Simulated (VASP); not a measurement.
# CeSiPt3 with PBE + U: from relaxation to properties

Aim: relax CeSiPt3 with PBE + U, compute its properties on that cell and hold them against experiment. The steps: magnetic order: ferromagnetic, magnetic order: antiferromagnetic, q = (0, 0, 1/2), magnetic order: antiferromagnetic, q = (1/2, 1/2, 1/2), magnetic order: antiferromagnetic, q = (1/2, 1/2, 0), the orders side by side, full relaxation (PBE + U), density, ELF and potential (PBE + U), band structure (PBE + U), total and projected DOS (PBE + U), vibrations at Γ (PBE + U) and ionic relaxation at fixed cell (PBE + U), changed input. The start is a computed cell from the Materials Project.

Main program and level: VASP 6.6.1; PBE, DFT+U (Ce f 7 eV), spin-polarised from a ferromagnetic start (one magnetic atom a cell); plane waves and PAW (Ce, Si, Pt), in the first sound run; inputs show where later runs differ.

**What experiment says.**

For CePt3Si, tetragonal CePt3B type (literature value), “Magnetic phase diagram of CePt3B1-xSix” (2012, arxiv:1210.6489) quotes earlier work: lattice constant a 4.072 Å [literature value quoted in the introduction]; lattice constant c 5.442 Å [literature value quoted in the introduction].

Most raw output is cut from this account.

### Step 1. The structure

Symmetry: P4mm, No. 99, tetragonal system. Conventional cell: a = 4.077 Å, b = 4.077 Å, c = 5.493 Å, α = 90.00°, β = 90.00°, γ = 90.00°. Nearest to Ce lie 4 Pt at 2.97 Å and 4 Si at 3.29 Å. Nearest to Si lie 6 Pt at 2.30 to 3.19 Å and 4 Ce at 3.29 Å. Nearest to Pt lie 2 Si at 2.39 Å. Nearest to Pt lie 1 Si at 2.30 Å and 4 Pt at 2.82 Å and 4 Ce at 2.97 Å. Farther neighbours are not listed.

### Step 2. Magnetic order: ferromagnetic

The properties of a magnet depend on its order, so a few collinear patterns are compared first on the cell as listed, beginning with all moments parallel. PBE, the usual starting point, adds the gradient of the density. A Hubbard U penalises fractional filling of the localised shell, which semilocal functionals favour.

INCAR

```
SYSTEM = CeSiPt3
PREC = Accurate
ENCUT = 400
EDIFF = 1E-06
NELM = 150
ISMEAR = 1
SIGMA = 0.2
LREAL = .FALSE.
ALGO = Normal
GGA = PE
NBANDS = 32
ISPIN = 2
MAGMOM = 1 0 0 0 0
LDAU = .TRUE.
LDAUTYPE = 2
LDAUL = 3 -1 -1
LDAUU = 7 0 0
LDAUJ = 0 0 0
LDAUPRINT = 1
LASPH = .TRUE.
LMAXMIX = 6
AMIX = 0.2
BMIX = 1E-04
AMIX_MAG = 0.8
BMIX_MAG = 1E-04
LORBIT = 11
LWAVE = .FALSE.
LCHARG = .FALSE.
KPAR = 8
ISIF = 2
```

POSCAR

```
CeSiPt3
1.0
    4.0768344100      0.0000000000      0.0000000000
    0.0000000000      4.0768344100      0.0000000000
    0.0000000000      0.0000000000      5.4925742800
Ce Si Pt
1 1 3
Direct
    0.5000000000      0.5000000000      0.7217771000
    0.0000000000      0.0000000000      0.0108211200
    0.5000000000      0.0000000000      0.2377544100
    0.0000000000      0.5000000000      0.2377544100
    0.0000000000      0.0000000000      0.5922929500
```

KPOINTS

```
Automatic mesh
0
Gamma
6 6 4
0 0 0
```

PAW data sets: Ce, Si and Pt (PBE family, release 64).

On the command line:

```console
$ mpirun -np 8 vasp_std
```

It took 27 s on 8 MPI ranks of Intel Xeon 6975P-C (Granite Rapids), shared host; peak memory 2.2 GiB.

The k-mesh is coarse for a metal. DFT+U on an f shell has many metastable occupations, and no search among them was made.

This step gave:

* SCF cycles: 21
* electrons: 46
* bands: 32
* irreducible k-points: 30
* symmetry operations: 8
* free energy (TOTEN): -32.29 eV
* energy at zero smearing: -32.29 eV
* Fermi energy: 9.941 eV
* pressure: 1.147 GPa
* metallic: yes

Spin moment in the PAW sphere by atom:

```
atom  spin moment in the PAW sphere (μB)
 Ce1                             -0.0010
 Si2                              0.0000
 Pt3                              0.0000
 Pt4                              0.0000
 Pt5                              0.0000
```

Force by atom:

```
atom  x (eV/Å)  y (eV/Å)  z (eV/Å)   size
 Ce1     0.000     0.000     0.219  0.219
 Si2     0.000     0.000    -0.273  0.273
 Pt3     0.000     0.000     0.151  0.151
 Pt4     0.000     0.000     0.151  0.151
 Pt5     0.000     0.000    -0.248  0.248
```

The moments fall under 0.1 μB, and the mesh shows no gap.

### Step 3. Magnetic order: antiferromagnetic, q = (0, 0, 1/2)

This step: PBE, DFT+U (Ce f 7 eV), spin-polarised from an antiferromagnetic start; plane waves and PAW (Ce, Si, Pt) (VASP 6.6.1).

System of this step: CeSiPt3. It takes space group P4mm (No. 99, tetragonal). The conventional cell has a = 4.077 Å, b = 4.077 Å, c = 5.493 Å, α = 90.00°, β = 90.00°, γ = 90.00°. Ce has 4 Pt at 2.97 Å and 4 Si at 3.29 Å nearest. Nearest to Si lie 6 Pt at 2.30 to 3.19 Å and 4 Ce at 3.29 Å. Pt has 2 Si at 2.39 Å nearest. Nearest to Pt lie 1 Si at 2.30 Å and 4 Pt at 2.82 Å and 4 Ce at 2.97 Å. Farther neighbours are not listed.

Next, a pattern with opposite moments, which needs a doubled cell; q is given in the reciprocal vectors of the primitive cell.

Edit INCAR of step 2 so:

```diff
@@ -10,5 +10,5 @@
 GGA = PE
-NBANDS = 32
+NBANDS = 62
 ISPIN = 2
-MAGMOM = 1 0 0 0 0
+MAGMOM = 1 -1 0 0 0 0 0 0 0 0
 LDAU = .TRUE.
```

POSCAR

```
CeSiPt3
1.0
    4.0768344100      0.0000000000      0.0000000000
    0.0000000000      4.0768344100      0.0000000000
    0.0000000000      0.0000000000     10.9851485600
Ce Si Pt
2 2 6
Direct
    0.5000000000      0.5000000000      0.3608885500
    0.5000000000      0.5000000000      0.8608885500
    0.0000000000      0.0000000000      0.0054105600
    0.0000000000      0.0000000000      0.5054105600
    0.5000000000      0.0000000000      0.1188772050
    0.5000000000      0.0000000000      0.6188772050
    0.0000000000      0.5000000000      0.1188772050
    0.0000000000      0.5000000000      0.6188772050
    0.0000000000      0.0000000000      0.2961464750
    0.0000000000      0.0000000000      0.7961464750
```

KPOINTS

```
Automatic mesh
0
Gamma
6 6 2
0 0 0
```

On the command line:

```console
$ mpirun -np 8 vasp_std
```

Wall time 74 s (8 MPI ranks); peak memory 3.5 GiB; 7.8 min of CPU time.

This step gave:

```
SCF cycles              : 23
electrons               : 92
bands                   : 62
irreducible k-points    : 20
free energy (TOTEN)     : -64.5726 eV
energy at zero smearing : -64.5805 eV
Fermi energy            : 9.940 eV
pressure                : 1.169 GPa
```

The spin moment in the PAW sphere vanishes on all atoms.

Force by atom:

```
atom  x (eV/Å)  y (eV/Å)  z (eV/Å)   size
 Ce1     0.000     0.000     0.218  0.218
 Ce2     0.000     0.000     0.218  0.218
 Si3     0.000     0.000    -0.273  0.273
 Si4     0.000     0.000    -0.273  0.273
 Pt5     0.000     0.000     0.152  0.152
 Pt6     0.000     0.000     0.152  0.152
 Pt7     0.000     0.000     0.152  0.152
 Pt8     0.000     0.000     0.152  0.152
 Pt9     0.000     0.000    -0.248  0.248
Pt10     0.000     0.000    -0.248  0.248
```

The energy lies -0.0 meV an atom from the first pattern, a difference of sampling, since both runs hold the same state. The moments fall under 0.1 μB, and the mesh shows no gap.

### Step 4. Magnetic order: antiferromagnetic, q = (1/2, 1/2, 1/2)

INCAR is that of step 3.

POSCAR

```
CeSiPt3
1.0
    8.1536688200      0.0000000000      0.0000000000
    4.0768344100      4.0768344100      0.0000000000
    4.0768344100      0.0000000000      5.4925742800
Ce Si Pt
2 2 6
Direct
    0.6391114500      0.5000000000      0.7217771000
    0.1391114500      0.5000000000      0.7217771000
    0.9945894400      0.0000000000      0.0108211200
    0.4945894400      0.0000000000      0.0108211200
    0.1311227950      0.0000000000      0.2377544100
    0.6311227950      0.0000000000      0.2377544100
    0.6311227950      0.5000000000      0.2377544100
    0.1311227950      0.5000000000      0.2377544100
    0.7038535250      0.0000000000      0.5922929500
    0.2038535250      0.0000000000      0.5922929500
```

KPOINTS

```
Automatic mesh
0
Gamma
6 6 6
0 0 0
```

On the command line:

```console
$ mpirun -np 8 vasp_std
```

Run time: 3.2 min. Hardware: 8 MPI ranks; peak memory 5 GiB; 21 min of CPU time.

Numbers from this step:

- SCF cycles: 28
- irreducible k-points: 30
- free energy (TOTEN): -64.5659 eV
- energy at zero smearing: -64.5781 eV
- Fermi energy: 9.939 eV
- pressure: 1.127 GPa

Force by atom:

```
atom  x (eV/Å)  y (eV/Å)  z (eV/Å)   size
 Ce1     0.000     0.000     0.206  0.206
 Ce2     0.000     0.000     0.206  0.206
 Si3     0.000     0.000    -0.289  0.289
 Si4     0.000     0.000    -0.289  0.289
 Pt5     0.000     0.000     0.157  0.157
 Pt6     0.000     0.000     0.157  0.157
 Pt7     0.000     0.000     0.157  0.157
 Pt8     0.000     0.000     0.157  0.157
 Pt9     0.000     0.000    -0.231  0.231
Pt10     0.000     0.000    -0.231  0.231
```

The energy lies +0.2 meV an atom from the first pattern, a difference of sampling, since both runs hold the same state. The moments fall under 0.1 μB, and the mesh shows no gap.

### Step 5. Magnetic order: antiferromagnetic, q = (1/2, 1/2, 0)

INCAR is that of step 4.

POSCAR

```
CeSiPt3
1.0
    8.1536688200      0.0000000000      0.0000000000
    4.0768344100      4.0768344100      0.0000000000
    0.0000000000      0.0000000000      5.4925742800
Ce Si Pt
2 2 6
Direct
    0.0000000000      0.5000000000      0.7217771000
    0.5000000000      0.5000000000      0.7217771000
    0.0000000000      0.0000000000      0.0108211200
    0.5000000000      0.0000000000      0.0108211200
    0.2500000000      0.0000000000      0.2377544100
    0.7500000000      0.0000000000      0.2377544100
    0.7500000000      0.5000000000      0.2377544100
    0.2500000000      0.5000000000      0.2377544100
    0.0000000000      0.0000000000      0.5922929500
    0.5000000000      0.0000000000      0.5922929500
```

KPOINTS

```
Automatic mesh
0
Gamma
6 6 4
0 0 0
```

On the command line:

```console
$ mpirun -np 8 vasp_std
```

Elapsed: 2.4 min, on 8 MPI ranks; peak memory 4.7 GiB.

This step gave:

```
SCF cycles              : 27
free energy (TOTEN)     : -64.5856 eV
energy at zero smearing : -64.5979 eV
Fermi energy            : 9.956 eV
pressure                : 1.116 GPa
```

Force by atom:

```
atom  x (eV/Å)  y (eV/Å)  z (eV/Å)   size
 Ce1     0.000     0.000     0.208  0.208
 Ce2     0.000     0.000     0.208  0.208
 Si3     0.000     0.000    -0.295  0.295
 Si4     0.000     0.000    -0.295  0.295
 Pt5     0.000     0.000     0.159  0.159
 Pt6     0.000     0.000     0.159  0.159
 Pt7     0.000     0.000     0.159  0.159
 Pt8     0.000     0.000     0.159  0.159
 Pt9     0.000     0.000    -0.230  0.230
Pt10     0.000     0.000    -0.230  0.230
```

The energy lies -1.8 meV an atom from the first pattern, a difference of sampling, since both runs hold the same state. The moments fall under 0.1 μB, and the mesh shows no gap.

### Step 6. The orders side by side

This step: collinear orders at PBE, DFT+U (Ce f 7 eV); plane waves and PAW (VASP 6.6.1).

This step runs nothing: it gathers the runs above.

Patterns, by row:

```
                                 start  atoms  energy less that of the first (meV/atom)  largest site moment (μB)     end state
                         ferromagnetic      5                                         0                         0  non-magnetic
    antiferromagnetic, q = (0, 0, 1/2)     10                                         0                         0  non-magnetic
antiferromagnetic, q = (1/2, 1/2, 1/2)     10                                       0.2                         0  non-magnetic
  antiferromagnetic, q = (1/2, 1/2, 0)     10                                      -1.8                         0  non-magnetic
```

All patterns lost their moments. Runs that ended non-magnetic differ by up to 2.0 meV an atom among themselves, which is the error from the unlike meshes of the cells. The session goes on with moments started at or near zero.

### Step 7. Full relaxation (PBE + U)

This step: PBE, DFT+U (Ce f 7 eV), zero-moment start; plane waves and PAW (Ce, Si, Pt) (VASP 6.6.1).

System of this step: CeSiPt3. Symmetry: P4mm, No. 99, tetragonal system. The conventional cell has a = 4.077 Å, b = 4.077 Å, c = 5.493 Å, α = 90.00°, β = 90.00°, γ = 90.00°. Nearest to Ce lie 4 Pt at 2.97 Å and 4 Si at 3.29 Å. Si has 6 Pt at 2.30 to 3.19 Å and 4 Ce at 3.29 Å nearest. Pt has 2 Si at 2.39 Å nearest. Pt has 1 Si at 2.30 Å and 4 Pt at 2.82 Å and 4 Ce at 2.97 Å nearest. Farther neighbours are not listed.

The start need not lie at this functional's minimum. ISIF = 3 frees volume, shape and positions, and EDIFFG sets the threshold on forces and stress at which the search stops.

Edit INCAR of step 5 so:

```diff
@@ -10,5 +10,5 @@
 GGA = PE
-NBANDS = 62
+NBANDS = 31
 ISPIN = 2
-MAGMOM = 1 -1 0 0 0 0 0 0 0 0
+MAGMOM = -0 0 0 0 0
 LDAU = .TRUE.
@@ -29,2 +29,5 @@
 KPAR = 8
-ISIF = 2
+IBRION = 2
+NSW = 60
+ISIF = 3
+EDIFFG = -0.01
```

POSCAR

```
CeSiPt3
1.0
    4.0768344100      0.0000000000      0.0000000000
    0.0000000000      4.0768344100      0.0000000000
    0.0000000000      0.0000000000      5.4925742800
Ce Si Pt
1 1 3
Direct
    0.5000000000      0.5000000000      0.7217771000
    0.0000000000      0.0000000000      0.0108211200
    0.5000000000      0.0000000000      0.2377544100
    0.0000000000      0.5000000000      0.2377544100
    0.0000000000      0.0000000000      0.5922929500
```

KPOINTS

```
Automatic mesh
0
Gamma
5 5 4
0 0 0
```

On the command line:

```console
$ mpirun -np 8 vasp_std
```

Elapsed: 3.1 min, on 8 MPI ranks; peak memory 2.1 GiB; 20 min of CPU time.

This run allows spin, but its moments start at zero, where symmetry between the spins tends to hold them, although Ce can carry a moment. The run keeps the 8 symmetry operations of its start, so it cannot find a distortion of lower symmetry.

Relaxation path:

```
step  energy less that of the first step (eV)  largest force (eV/Å)  pressure (GPa)  volume (Å³)
   1                                   0.0000                0.2685            1.10        91.29
   2                                  -0.0006                0.0884           -2.34        92.95
   3                                  -0.0064                0.1532           -0.67        92.13
   4                                  -0.0109                0.1288           -0.10        91.68
   5                                  -0.0111                0.1257            0.06        91.57
   6                                  -0.0122                0.1020            0.00        91.56
   7                                  -0.0127                0.1808           -0.10        91.55
   8                                  -0.0132                0.1643           -0.06        91.51
   9                                  -0.0141                0.1144            0.07        91.41
  10                                  -0.0141                0.0937            0.13        91.36
  11                                  -0.0144                0.0496           -0.02        91.45
  12                                  -0.0144                0.0231           -0.13        91.52
  13                                  -0.0144                0.0246           -0.10        91.50
  14                                  -0.0144                0.0185           -0.02        91.45
  15                                  -0.0144                0.0192            0.05        91.43
  16                                  -0.0144                0.0192            0.03        91.44
  17                                  -0.0144                0.0194            0.02        91.44
  18                                  -0.0145                0.0101            0.01        91.45
  19                                  -0.0145                0.0039            0.00        91.46
```

```
conventional cell, symmetrised  before  after  change
                         a (Å)   4.077  4.069  -0.2 %
                         b (Å)   4.077  4.069  -0.2 %
                         c (Å)   5.493  5.523  +0.6 %
              volume (Å³/atom)   18.26  18.29  +0.2 %
```

The atoms that moved most (Å, as changes of fractional coordinates times the final cell):

```
atom     dx     dy      dz  length
 Ce1  0.000  0.000   0.058   0.058
 Si2  0.000  0.000  -0.029   0.029
 Pt5  0.000  0.000  -0.024   0.024
```

The relaxed structure:

```
Ce Si Pt
1.0
     4.06920    0.00000    0.00000
     0.00000    4.06920    0.00000
     0.00000    0.00000    5.52323
Ce Si Pt
1 1 3
Cartesian
  2.0346 2.0346 4.0441
  0.0000 0.0000 0.0310
  2.0346 0.0000 1.3110
  0.0000 2.0346 1.3110
  0.0000 0.0000 3.2470
```

This step gave:

- electrons: 46
- bands: 31
- irreducible k-points: 18
- free energy (TOTEN): -32.32 eV
- energy at zero smearing: -32.33 eV
- Fermi energy: 9.859 eV
- pressure: 0.003354 GPa
- moment of the cell, from the last line of the log: 0 μB
- SCF cycles over all ionic steps: 176

It ends with a largest force of 0.004 eV/Å and a pressure of 0.00 GPa.

### Step 8. Density, ELF and potential (PBE + U)

A single point on the relaxed cell gives a clean self-consistent state, with density, ELF and potential written out.

Edit INCAR of step 7 so:

```diff
@@ -27,7 +27,5 @@
 LWAVE = .FALSE.
-LCHARG = .FALSE.
-KPAR = 8
-IBRION = 2
-NSW = 60
-ISIF = 3
-EDIFFG = -0.01
+LCHARG = .TRUE.
+ISIF = 2
+LELF = .TRUE.
+LVHAR = .TRUE.
```

POSCAR

```
CeSiPt3
1.0
    4.0691992022      0.0000000000      0.0000000000
    0.0000000000      4.0691992022      0.0000000000
    0.0000000000      0.0000000000      5.5232281256
Ce Si Pt
1 1 3
Direct
    0.5000000000      0.5000000000      0.7321907430
    0.0000000000      0.0000000000      0.0056179126
    0.5000000000      0.0000000000      0.2373547345
    0.0000000000      0.5000000000      0.2373547345
    0.0000000000      0.0000000000      0.5878818655
```

KPOINTS is that of step 7.

On the command line:

```console
$ mpirun -np 8 vasp_std
```

Run time: 21 s. Hardware: 8 MPI ranks; peak memory 1.1 GiB; 2.1 min of CPU time.

With spin, VASP writes an ELF for each channel.

Numbers from this step:

| Item | Value |
| --- | --- |
| SCF cycles | 22 |
| bands | 32 |
| Fermi energy | 9.860 eV |
| pressure | -0.02156 GPa |

Valence electrons inside each PAW sphere by angular momentum. Sphere charges, by row:

```
atom  s (e)  p (e)  d (e)  f (e)  tot (e)
 Ce1  2.005  5.743  0.991  0.617    9.356
 Si2   0.74  0.897      0      0    1.637
 Pt3  0.681  0.614  8.074      0    9.369
 Pt4  0.681  0.614  8.074      0    9.369
 Pt5  0.799  0.604  8.112      0    9.515
```

Valence density in the ac plane at fractional y = 0.000, with atoms of Si and Pt within 0.2 Å of it. It is the smooth field of the valence electrons, not physical close to the nuclei.

Ten even steps from '0' (-0.1 e/Å³) to '9' (3.5 e/Å³), each cell a mean:
```
00110000001110
11110000000111
11110000000111
22110000000112
33210000001123
54311000001235
87421000001357
98521000001368
87421000001357
55311111111235
32111111111122
11111234321111
00112466531100
00113589752100
11113689752111
11113467642111
11112345432111
00111122211110
00111111111110
```
Columns run along a (4.1 Å), rows up along c (5.5 Å). Atoms in or near the plane, at fractional coordinates: Si at (0.00, 0.01), Pt at (0.50, 0.24), Pt at (0.00, 0.59).

ELF of up spins in the ac plane at fractional y = 0.000, with atoms of Si and Pt within 0.2 Å of it. It is the smooth field of the valence electrons, not physical close to the nuclei.

Ten even steps from '_' (0.00) to '@' (0.74), each cell a mean:
```
----**##**++======++####++--
%%%%%%##++==------==**##%%%%
@@@@%%##==--....::--++##@@@@
######**++--....::--++**####
++++++++++==::..::==++++++++
..::==++++==::::--++++++--::
____::++++==--::--==++==..__
..__::======------======____
____::======------======..__
..::--==------------====--..
----==----==========----==--
--------====------==--------
::::----==::____..--==----::
::----==--..______..==----::
==========..______::++======
++**##**++::____..--******++
--**%%##**==::::--++**%%##++
..==%%@@##++++++++++%%@@##--
__::##%%##++++==++**%%%%++..
```
Columns run along a (4.1 Å), rows up along c (5.5 Å). Atoms in or near the plane, at fractional coordinates: Si at (0.00, 0.01), Pt at (0.50, 0.24), Pt at (0.00, 0.59).

Electrostatic potential energy in the ac plane at fractional y = 0.000, with atoms of Si and Pt within 0.2 Å of it. With pseudopotentials it is smooth inside the atoms' cores, unlike the true potential.

Ten even steps from '_' (-75 eV) to '@' (2 eV), each cell a mean:
```
____++%%@@@@@@@@@@@@@@%%--__
::==##@@@@@@@@@@@@@@@@%%**--
##%%@@@@@@@@@@@@@@@@@@@@%%%%
%%%%@@@@@@@@@@@@@@@@@@@@@@%%
****%%@@@@@@@@@@@@@@@@@@##**
::--**%%@@@@@@@@@@@@@@%%++--
__..==##@@@@@@@@@@@@@@**::..
____--**@@@@@@@@@@@@%%++::__
__..==##@@@@@@@@@@@@@@**--..
::--**%%@@@@@@@@@@@@@@%%++--
****%%@@@@@@%%%%%%@@@@@@##**
@@@@@@@@%%##++++++##@@@@@@@@
@@@@@@@@##==::::--++%%@@@@@@
@@@@@@@@++::____..--##@@@@@@
@@@@@@%%++::____..--##@@@@@@
##%%%%%%**--....::==##@@%%%%
--++##%%%%**==--==**%%%%**==
____++%%@@%%%%##%%@@@@%%--__
____==%%@@@@@@@@@@@@@@##..__
```
Columns run along a (4.1 Å; values clipped at the 3rd and 97th percentile), rows up along c (5.5 Å). Atoms in or near the plane, at fractional coordinates: Si at (0.00, 0.01), Pt at (0.50, 0.24), Pt at (0.00, 0.59).

In this run the pressure is -0.02 GPa, small enough to go on.

(Continued in part 2 of 2.)

[Lines on the potential files, build, host, timing and source positions are cut from VASP's logs without a mark.]

[Logs are printed without paths, hosts, clocks, repeated set-up lines and the standing remarks that a program may print on its own settings, such as how far it seeks lower states.]

[Hosts, paths, dates, database ids (printed as entryN), source tags and the programs' standing remarks are cut or masked in the printed files.]

[A measured line is paired with the nearest computed mode of its activity, which favours agreement.]

[In band tables of VASP the shares of atoms and orbitals are scaled to a sum of 1 inside the atoms' spheres.]
